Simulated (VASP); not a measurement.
# Lattice of Nb across functionals and dispersion corrections

Aim: relax Nb at several levels and hold each cell against experiment. The levels: LDA, PBEsol, PBE, r2SCAN, PBE + D3(BJ), r2SCAN + rVV10, PBEsol + D3(BJ) and RPBE. LASPH is on for some levels and off for others; the table marks which. The start is a cell from a database of measured crystal structures.

Method: LDA; plane waves and PAW (Nb_sv), in the first sound run; inputs show where later runs differ, in VASP 6.6.1.

Experimental background.

“Metal-Ceramic Beads Based on Niobium and Alumina Produced by Alginate Gelation” (2021, pmc:8509643) reports for Nb, by powder XRD, Rietveld refinement (commercial niobium raw powder with minor carbide and oxide phases): lattice constant a (a of elemental niobium) 3.3058 Å [Commercial niobium powder with minor Nb2C and NbO; possible dissolved interstitial …].

## Step 1: Starting point

Before any relaxation, the start is as follows. The structure is cubic, space group Im-3m (No. 229). Conventional cell: a = 3.301 Å, b = 3.301 Å, c = 3.301 Å, α = 90.00°, β = 90.00°, γ = 90.00°. Nearest to Nb lie 8 Nb at 2.86 Å.

## Step 2: Relaxation with LDA

Properties are meant for the cell that this level of theory prefers, so cell and atoms are relaxed first (ISIF = 3) until forces and stress are small; EDIFFG sets the threshold. LDA, the lowest rung, knows the local density alone.

The input, INCAR:

```
SYSTEM = Nb
PREC = Accurate
ENCUT = 520
EDIFF = 1E-06
NELM = 100
ISMEAR = -1
SIGMA = 0.05
LREAL = .FALSE.
ALGO = Normal
GGA = CA
NBANDS = 12
LORBIT = 11
LWAVE = .FALSE.
LCHARG = .FALSE.
KPAR = 2
IBRION = 2
NSW = 60
ISIF = 3
EDIFFG = -0.01
```

The input, POSCAR:

```
Nb
1.0
   -1.6506050000      1.6506050000      1.6506050000
    1.6506050000     -1.6506050000      1.6506050000
    1.6506050000      1.6506050000     -1.6506050000
Nb
1
Direct
    0.0000000000      0.0000000000      0.0000000000
```

The input, KPOINTS:

```
Automatic mesh
0
Gamma
9 9 9
0 0 0
```

Potentials, in the order of the species: Nb_sv (PBE family, release 64).

The run is started by

```
mpirun -np 2 vasp_std
```

What it wrote:

```text
[banner, memory and clock lines left out]
running    2 mpi-ranks, on    1 nodes
 distrk:  each k-point on    1 cores,    2 groups
 distr:  one band on    1 cores,    1 groups

 POSCAR found type information on POSCAR Nb
 POSCAR found :  1 types and       1 ions
|                                                                             |
|               ----> ADVICE to this user running VASP <----                  |
|                                                                             |
|     You enforced a specific xc type in the INCAR file but a different       |
|     [... a line on the potential file left out ...]
|     I HOPE YOU KNOW WHAT YOU ARE DOING!                                     |
|                                                                             |

 LDA part: xc-table for (Slater(with rela. corr.)+CA(PZ))
 , standard interpolation
 POSCAR, INCAR and KPOINTS ok, starting setup
 FFT: planning ... GRIDC
 FFT: planning ... GRID_SOFT
 FFT: planning ... GRID
 WAVECAR not read
 entering main loop
       N       E                     dE             d eps       ncg     rms          rms(c)
DAV:   1     0.117309194215E+03    0.11731E+03   -0.73119E+03   840   0.109E+03
DAV:   2    -0.681175286678E+01   -0.12412E+03   -0.11955E+03   904   0.387E+02
DAV:   3    -0.114922727947E+02   -0.46805E+01   -0.44076E+01  1192   0.663E+01
DAV:   4    -0.118143870377E+02   -0.32211E+00   -0.32019E+00  1240   0.157E+01
DAV:   5    -0.118216309596E+02   -0.72439E-02   -0.72430E-02  1144   0.207E+00    0.755E+00
DAV:   6    -0.113522933716E+02    0.46934E+00   -0.69100E-01  1360   0.101E+01    0.258E+00
DAV:   7    -0.112907143948E+02    0.61579E-01   -0.19235E-01  1372   0.521E+00    0.922E-01
DAV:   8    -0.112932282863E+02   -0.25139E-02   -0.11249E-02  1004   0.135E+00    0.569E-02
DAV:   9    -0.112932856167E+02   -0.57330E-04   -0.76982E-04  1380   0.277E-01    0.268E-02
DAV:  10    -0.112932949775E+02   -0.93608E-05   -0.20723E-05  1012   0.487E-02    0.122E-02
DAV:  11    -0.112932932179E+02    0.17596E-05   -0.55951E-06  1100   0.342E-02    0.299E-03
DAV:  12    -0.112932931612E+02    0.56724E-07   -0.20443E-07   628   0.653E-03
   1 F= -.11293293E+02 E0= -.11287435E+02  d E =-.112933E+02
 curvature:   0.00 expect dE= 0.000E+00 dE for cont linesearch  0.000E+00
 trial: gam= 0.00000 g(F)=  0.154E-61 g(S)=  0.140E+00 ort = 0.000E+00 (trialstep = 0.100E+01)
 search vector abs. value=  0.140E+00
 bond charge predicted
       N       E                     dE             d eps       ncg     rms          rms(c)
DAV:   1    -0.141007420854E+02   -0.28074E+01   -0.81761E+01  1156   0.130E+02    0.159E+01
DAV:   2    -0.115216324407E+02    0.25791E+01   -0.54482E+00  1148   0.319E+01    0.440E+00
DAV:   3    -0.111093235886E+02    0.41231E+00   -0.23343E+00  1428   0.167E+01    0.342E+00
DAV:   4    -0.111727484703E+02   -0.63425E-01   -0.77906E-02  1148   0.319E+00    0.129E+00
DAV:   5    -0.112191124256E+02   -0.46364E-01   -0.20723E-01  1324   0.340E+00    0.641E-01
DAV:   6    -0.112150475333E+02    0.40649E-02   -0.60563E-03  1064   0.883E-01    0.168E-01
DAV:   7    -0.112148572006E+02    0.19033E-03   -0.51965E-03  1348   0.524E-01    0.193E-02
DAV:   8    -0.112148629045E+02   -0.57039E-05   -0.68029E-05  1008   0.723E-02    0.133E-02
DAV:   9    -0.112148611327E+02    0.17718E-05   -0.52105E-06  1060   0.333E-02    0.393E-03
DAV:  10    -0.112148612669E+02   -0.13421E-06   -0.10610E-06   864   0.744E-03
   2 F= -.11214861E+02 E0= -.11211140E+02  d E =0.784319E-01
[...]
3 F= -.11318140E+02 E0= -.11313195E+02  d E =-.248471E-01
 curvature:  -0.15 expect dE=-0.259E-04 dE for cont linesearch -0.259E-04
 ZBRENT: interpolating
 opt :   0.3449  next Energy=   -11.318165 (dE=-0.249E-01)
 bond charge predicted
       N       E                     dE             d eps       ncg     rms          rms(c)
DAV:   1    -0.113184732540E+02   -0.33373E-03   -0.83079E-03  1140   0.132E+00    0.147E-01
DAV:   2    -0.113181885677E+02    0.28469E-03   -0.64952E-04  1208   0.340E-01    0.412E-02
DAV:   3    -0.113181555556E+02    0.33012E-04   -0.23525E-04  1492   0.157E-01    0.267E-02
DAV:   4    -0.113181618715E+02   -0.63158E-05   -0.53591E-06  1064   0.247E-02    0.133E-02
DAV:   5    -0.113181680115E+02   -0.61401E-05   -0.16718E-05  1384   0.291E-02    0.546E-03
DAV:   6    -0.113181678985E+02    0.11306E-06   -0.34000E-07   592   0.761E-03
   4 F= -.11318168E+02 E0= -.11313256E+02  d E =-.248747E-01
 curvature:  -0.15 expect dE=-0.282E-06 dE for cont linesearch -0.282E-06
 trial: gam=-0.00370 g(F)=  0.116E-59 g(S)=  0.194E-05 ort = 0.521E-03 (trialstep = 0.869E+00)
 search vector abs. value=  0.127E-09
 reached required accuracy - stopping structural energy minimisation
```

Run time: 14 s. Hardware: 2 MPI ranks of AMD EPYC 7R43, shared host; peak memory 0.21 GiB; 27 s of CPU time.

Lines that name or quote the potential files are left out of all logs, and their timing lines are given in words.

From OUTCAR (step 2):

```text
ion  position               nearest neighbor table
   1  0.000  0.000  0.000-

  LATTYP: Found a body centered cubic cell.
 ALAT       =     3.3012100000

 Subroutine GETGRP returns: Found 48 space group operations
 (whereof 48 operations were pure point group operations)

The static configuration has the point symmetry O_h .

 Found     35 irreducible k-points:

   k-points           NKPTS =     35   k-points in BZ     NKDIM =     35   number of bands    NBANDS=     12

   dimension x,y,z NGX =    24 NGY =   24 NGZ =   24
   dimension x,y,z NGXF=    48 NGYF=   48 NGZF=   48

   ENCUT  =  520.0 eV  38.22 Ry    6.18 a.u.   5.32  5.32  5.32*2*pi/ulx,y,z

   NELECT =      13.0000    total number of electrons

 k-points in reciprocal lattice and weights: Automatic mesh
   0.00000000  0.00000000  0.00000000       0.001
   0.11111111  0.00000000  0.00000000       0.016
   0.22222222  0.00000000  0.00000000       0.016
   0.33333333  0.00000000  0.00000000       0.016
   0.44444444  0.00000000  0.00000000       0.016
   0.11111111  0.11111111  0.00000000       0.033
   0.22222222  0.11111111  0.00000000       0.066
   0.33333333  0.11111111  0.00000000       0.066
   0.44444444  0.11111111  0.00000000       0.033
[...]
-0.44444444 -0.44444444  0.33333333       0.011
  -0.44444444  0.44444444  0.44444444       0.008

 average (electrostatic) potential at core
       1 -75.6846

 E-fermi :  11.6759

 k-point     1 :       0.0000    0.0000    0.0000
  band No.  band energies     occupation
      1     -42.3436      2.00000
      2     -17.6670      2.00000
      3     -17.6670      2.00000
      4     -17.6670      2.00000
      5       5.6508      2.00000
      6      11.9740      0.00513
      7      11.9740      0.00513
      8      11.9740      0.00513
      9      15.0535      0.00000
     10      15.0535      0.00000
    ...

 k-point     2 :       0.1111    0.0000    0.0000
  band No.  band energies     occupation
    ...
      2     -17.8714      2.00000
      3     -17.7285      2.00000
      4     -17.6691      2.00000
      5       6.1769      2.00000
      6      11.6523      1.23183
      7      11.8741      0.03729
      8      12.4945      0.00000
      9      14.6269      0.00000
     10      15.0583      0.00000
     11      26.4552      0.00000
    ...

 k-point     3 :       0.2222    0.0000    0.0000
  band No.  band energies     occupation
    ...
      3     -17.8812      2.00000
      4     -17.6743      2.00000
      5       7.3757      2.00000
      6      10.9405      2.00000
      7      11.5376      1.88160
      8      13.9748      0.00000
      9      14.4350      0.00000
     10      15.1597      0.00000
     11      26.6044      0.00000
     12      28.4677      0.00000

  Total       -0.0036584     -0.0036584     -0.0036584      0.0000000     -0.0000000      0.0000000
  in kB       -0.3424076     -0.3424076     -0.3424076      0.0000000     -0.0000000      0.0000000
  external PRESSURE =      -0.3424076 kB  Pullay stress =       0.0000000 kB

  energy-cutoff  :      520.00
  volume of cell :       17.12
      direct lattice vectors                 reciprocal lattice vectors
    -1.623554582  1.623554582  1.623554582     0.000000000  0.307966240  0.307966240
     1.623554582 -1.623554582  1.623554582     0.307966240  0.000000000  0.307966240
     1.623554582  1.623554582 -1.623554582     0.307966240  0.307966240  0.000000000

 POSITION                                       TOTAL-FORCE (eV/Angst)
 -----------------------------------------------------------------------------------
      3.24711      0.00000      0.00000        -0.000000      0.000000     -0.000000
 -----------------------------------------------------------------------------------
    total drift:                                0.000000      0.000000      0.000000

  FREE ENERGIE OF THE ION-ELECTRON SYSTEM (eV)
  ---------------------------------------------------
  free  energy   TOTEN  =       -11.3181678985 eV

  energy  without entropy=      -11.3083434668  energy(sigma->0) =      -11.31325568

 reached required accuracy - stopping structural energy minimisation

 total charge
# of ion       s       p       d       tot
------------------------------------------
    1        2.231   5.997   2.593  10.820

[... 3 further parts left out ...]
```

CONTCAR:

```
Nb
   1.00000000000000
    -1.6235545818602966    1.6235545818602966    1.6235545818602966
     1.6235545818602966   -1.6235545818602966    1.6235545818602966
     1.6235545818602966    1.6235545818602966   -1.6235545818602966
  Nb
     1
Direct
     0.0000000000000000    1.0000000000000000    1.0000000000000000
```

This run has no spin polarisation. Its electron count is odd, so without a moment it is a metal by construction. The k-mesh is coarse for a metal. The PAW data sets were made with PBE, though LDA sets exist; this is a small mismatch. The run keeps the 48 symmetry operations of its start, so it cannot find a distortion of lower symmetry.

Relaxation path:

| step | energy less that of the first step (eV) | largest force (eV/Å) | pressure (GPa) | volume (Å³) |
| --- | --- | --- | --- | --- |
| 1 | 0.0000 | 0.0000 | -8.77 | 17.99 |
| 2 | 0.0784 | 0.0000 | 22.83 | 15.54 |
| 3 | -0.0248 | 0.0000 | -0.32 | 17.14 |
| 4 | -0.0249 | 0.0000 | -0.03 | 17.12 |

| conventional cell, symmetrised | before | after | change |
| --- | --- | --- | --- |
| a (Å) | 3.301 | 3.247 | -1.6 % |
| b (Å) | 3.301 | 3.247 | -1.6 % |
| c (Å) | 3.301 | 3.247 | -1.6 % |
| volume (Å³/atom) | 17.99 | 17.12 | -4.8 % |

The relaxed structure:

```
Nb
1.0
    -1.62355    1.62355    1.62355
     1.62355   -1.62355    1.62355
     1.62355    1.62355   -1.62355
Nb
1
Direct
  0.00000 0.00000 0.00000
```

This step gave:

```yaml
electrons: 13
bands: 12
irreducible_k_points: 35
symmetry_operations: 48
free_energy_toten: -11.32 eV
energy_at_zero_smearing: -11.31 eV
fermi_energy: 11.68 eV
pressure: -0.03424 GPa
metallic: yes
scf_cycles_over_all_ionic_steps: 37
```

It ends with forces that vanish by symmetry and a pressure of -0.03 GPa. The volume lies -4.8 % from that of the database's start, which holds the thermal and zero-point expansion of its experiment. LDA is known to overbind. The conventional cell has a = 3.247 Å.

## Step 3: Relaxation with PBEsol

This step: PBEsol; plane waves and PAW (Nb_sv) (VASP 6.6.1).

PBEsol restores the gradient expansion of exchange and is tuned for the cells of solids.

Edit INCAR of step 2 so:

```diff
@@ -9,3 +9,3 @@
 ALGO = Normal
-GGA = CA
+GGA = PS
 NBANDS = 12
```

POSCAR is that of step 2.

KPOINTS is that of step 2.

The run is started by

```
mpirun -np 2 vasp_std
```

What it wrote:

```text
[banner, memory and clock lines left out]
running    2 mpi-ranks, on    1 nodes
 distrk:  each k-point on    1 cores,    2 groups
 distr:  one band on    1 cores,    1 groups

 POSCAR found type information on POSCAR Nb
 POSCAR found :  1 types and       1 ions
 [... a notice as in an earlier step ...]

 LDA part: xc-table for (Slater+PW92), standard interpolation
 POSCAR, INCAR and KPOINTS ok, starting setup
 FFT: planning ... GRIDC
 FFT: planning ... GRID_SOFT
 FFT: planning ... GRID
 WAVECAR not read
 entering main loop
       N       E                     dE             d eps       ncg     rms          rms(c)
DAV:   1     0.117884596049E+03    0.11788E+03   -0.73184E+03   840   0.109E+03
DAV:   2    -0.642969745712E+01   -0.12431E+03   -0.11975E+03   904   0.388E+02
DAV:   3    -0.111197821763E+02   -0.46901E+01   -0.44175E+01  1188   0.664E+01
DAV:   4    -0.114442989615E+02   -0.32452E+00   -0.32252E+00  1244   0.158E+01
DAV:   5    -0.114516570170E+02   -0.73581E-02   -0.73571E-02  1152   0.209E+00    0.736E+00
DAV:   6    -0.110134289248E+02    0.43823E+00   -0.65276E-01  1360   0.100E+01    0.256E+00
DAV:   7    -0.109563272649E+02    0.57102E-01   -0.19553E-01  1368   0.544E+00    0.961E-01
DAV:   8    -0.109600955014E+02   -0.37682E-02   -0.12027E-02  1016   0.142E+00    0.559E-02
DAV:   9    -0.109601590956E+02   -0.63594E-04   -0.93685E-04  1416   0.321E-01    0.373E-02
DAV:  10    -0.109601737102E+02   -0.14615E-04   -0.16601E-05  1016   0.517E-02    0.120E-02
DAV:  11    -0.109601701533E+02    0.35569E-05   -0.45670E-06  1080   0.362E-02    0.258E-03
DAV:  12    -0.109601700294E+02    0.12383E-06   -0.22511E-07   584   0.652E-03
   1 F= -.10960170E+02 E0= -.10954237E+02  d E =-.109602E+02
 curvature:   0.00 expect dE= 0.000E+00 dE for cont linesearch  0.000E+00
 trial: gam= 0.00000 g(F)=  0.516E-62 g(S)=  0.501E-01 ort = 0.000E+00 (trialstep = 0.100E+01)
 search vector abs. value=  0.501E-01
 bond charge predicted
       N       E                     dE             d eps       ncg     rms          rms(c)
DAV:   1    -0.119530571690E+02   -0.99289E+00   -0.28793E+01  1148   0.773E+01    0.880E+00
DAV:   2    -0.110311588001E+02    0.92190E+00   -0.20050E+00  1164   0.190E+01    0.255E+00
DAV:   3    -0.108971094990E+02    0.13405E+00   -0.81932E-01  1428   0.953E+00    0.174E+00
DAV:   4    -0.109191138904E+02   -0.22004E-01   -0.26671E-02  1148   0.178E+00    0.734E-01
DAV:   5    -0.109371785876E+02   -0.18065E-01   -0.65076E-02  1360   0.185E+00    0.340E-01
DAV:   6    -0.109361122160E+02    0.10664E-02   -0.20257E-03  1092   0.509E-01    0.594E-02
DAV:   7    -0.109360999175E+02    0.12299E-04   -0.93030E-04  1352   0.215E-01    0.207E-02
DAV:   8    -0.109360990500E+02    0.86751E-06   -0.12176E-05   956   0.346E-02    0.115E-02
DAV:   9    -0.109360976948E+02    0.13552E-05   -0.29104E-06  1012   0.216E-02    0.181E-03
DAV:  10    -0.109360978101E+02   -0.11524E-06   -0.48559E-07   560   0.683E-03
   2 F= -.10936098E+02 E0= -.10931707E+02  d E =0.240722E-01
[...]
3 F= -.10969096E+02 E0= -.10963547E+02  d E =-.892625E-02
 curvature:  -0.16 expect dE=-0.310E-05 dE for cont linesearch -0.310E-05
 ZBRENT: interpolating
 opt :   0.3525  next Energy=   -10.969099 (dE=-0.893E-02)
 bond charge predicted
       N       E                     dE             d eps       ncg     rms          rms(c)
DAV:   1    -0.109691477379E+02   -0.51817E-04   -0.13746E-03  1136   0.533E-01    0.573E-02
DAV:   2    -0.109691011596E+02    0.46578E-04   -0.10691E-04  1196   0.137E-01    0.167E-02
DAV:   3    -0.109690956056E+02    0.55541E-05   -0.38785E-05  1484   0.631E-02    0.104E-02
DAV:   4    -0.109690971208E+02   -0.15152E-05   -0.82643E-07   780   0.101E-02    0.482E-03
DAV:   5    -0.109690988326E+02   -0.17119E-05   -0.24639E-06  1052   0.136E-02    0.268E-03
DAV:   6    -0.109690988831E+02   -0.50442E-07   -0.20586E-07   440   0.371E-03
   4 F= -.10969099E+02 E0= -.10963559E+02  d E =-.892885E-02
 curvature:  -0.16 expect dE=-0.772E-08 dE for cont linesearch -0.772E-08
 trial: gam= 0.00000 g(F)=  0.806E-64 g(S)=  0.484E-07 ort =-0.492E-04 (trialstep = 0.871E+00)
 search vector abs. value=  0.485E-07
 reached required accuracy - stopping structural energy minimisation
```

Wall time 15 s (2 MPI ranks); peak memory 0.23 GiB.

OUTCAR, selected parts (step 3):

```text
The static configuration has the point symmetry O_h .

 Found     35 irreducible k-points:

   NELECT =      13.0000    total number of electrons

 E-fermi :  11.4994

 k-point     1 :       0.0000    0.0000    0.0000
  band No.  band energies     occupation
      1     -42.7374      2.00000
      2     -17.9815      2.00000
      3     -17.9815      2.00000
      4     -17.9815      2.00000
      5       5.4609      2.00000
      6      11.8481      0.00187
      7      11.8481      0.00187
      8      11.8481      0.00187
      9      14.8621      0.00000
     10      14.8621      0.00000
    ...

 k-point     2 :       0.1111    0.0000    0.0000
  band No.  band energies     occupation
    ...
      2     -18.1720      2.00000
      3     -18.0391      2.00000
      4     -17.9834      2.00000
      5       5.9757      2.00000
      6      11.5339      0.66776
      7      11.7474      0.01392
      8      12.3544      0.00000
      9      14.4475      0.00000
     10      14.8673      0.00000
     11      26.1821      0.00000
    ...

  Total        0.0005782      0.0005782      0.0005782      0.0000000      0.0000000     -0.0000000
  in kB        0.0530729      0.0530729      0.0530729      0.0000000      0.0000000     -0.0000000
  external PRESSURE =       0.0530729 kB  Pullay stress =       0.0000000 kB

  energy-cutoff  :      520.00
  volume of cell :       17.45
      direct lattice vectors                 reciprocal lattice vectors
    -1.634084727  1.634084727  1.634084727     0.000000000  0.305981686  0.305981686
     1.634084727 -1.634084727  1.634084727     0.305981686  0.000000000  0.305981686
     1.634084727  1.634084727 -1.634084727     0.305981686  0.305981686  0.000000000

 POSITION                                       TOTAL-FORCE (eV/Angst)
 -----------------------------------------------------------------------------------
      0.00000      0.00000     -0.00000        -0.000000     -0.000000     -0.000000
 -----------------------------------------------------------------------------------
    total drift:                               -0.000000     -0.000000      0.000000

  FREE ENERGIE OF THE ION-ELECTRON SYSTEM (eV)
  ---------------------------------------------------
  free  energy   TOTEN  =       -10.9690988831 eV

  energy  without entropy=      -10.9580187906  energy(sigma->0) =      -10.96355884

 total charge
# of ion       s       p       d       tot
------------------------------------------
    1        2.227   5.998   2.545  10.770

[... 8 parts as in an earlier step ...]

[... 5 further parts left out ...]
```

CONTCAR:

```
Nb
   1.00000000000000
    -1.6340847271015364    1.6340847271015364    1.6340847271015364
     1.6340847271015364   -1.6340847271015364    1.6340847271015364
     1.6340847271015364    1.6340847271015364   -1.6340847271015364
  Nb
     1
Direct
     0.0000000000000000    0.0000000000000000    0.0000000000000000
```

The PAW data sets were made with PBE, which is usual practice but a small mismatch for other functionals.

Step by step:

| step | energy less that of the first step (eV) | largest force (eV/Å) | pressure (GPa) | volume (Å³) |
| --- | --- | --- | --- | --- |
| 1 | 0.0000 | 0.0000 | -5.24 | 17.99 |
| 2 | 0.0241 | 0.0000 | 11.60 | 16.50 |
| 3 | -0.0089 | 0.0000 | -0.10 | 17.46 |
| 4 | -0.0089 | 0.0000 | 0.01 | 17.45 |

| conventional cell, symmetrised | before | after | change |
| --- | --- | --- | --- |
| a (Å) | 3.301 | 3.268 | -1.0 % |
| b (Å) | 3.301 | 3.268 | -1.0 % |
| c (Å) | 3.301 | 3.268 | -1.0 % |
| volume (Å³/atom) | 17.99 | 17.45 | -3.0 % |

The relaxed structure:

```xyz
1
Lattice="-1.6341 1.6341 1.6341 1.6341 -1.6341 1.6341 1.6341 1.6341 -1.6341" Properties=species:S:1:pos:R:3 pbc="T T T"
Nb    0.0000    0.0000    0.0000
```

This step gave:

- free energy (TOTEN): -10.97 eV
- energy at zero smearing: -10.96 eV
- Fermi energy: 11.50 eV
- pressure: 0.005307 GPa

It ends at 17.45 Å³/atom, -3.0 % from the start, with 0.01 GPa left. The conventional cell has a = 3.268 Å.

[end of part 1 of 3]

[Lines on the potential files, build, host, timing and source positions are cut from VASP's logs without a mark.]

[Logs are printed without paths, hosts, clocks, repeated set-up lines and the standing remarks that a program may print on its own settings, such as how far it seeks lower states.]

[Hosts, paths, dates, database ids (printed as entryN), source tags and the programs' standing remarks are cut or masked in the printed files.]

[A measured line is paired with the nearest computed mode of its activity, which favours agreement.]

[In band tables of VASP the shares of atoms and orbitals are scaled to a sum of 1 inside the atoms' spheres.]
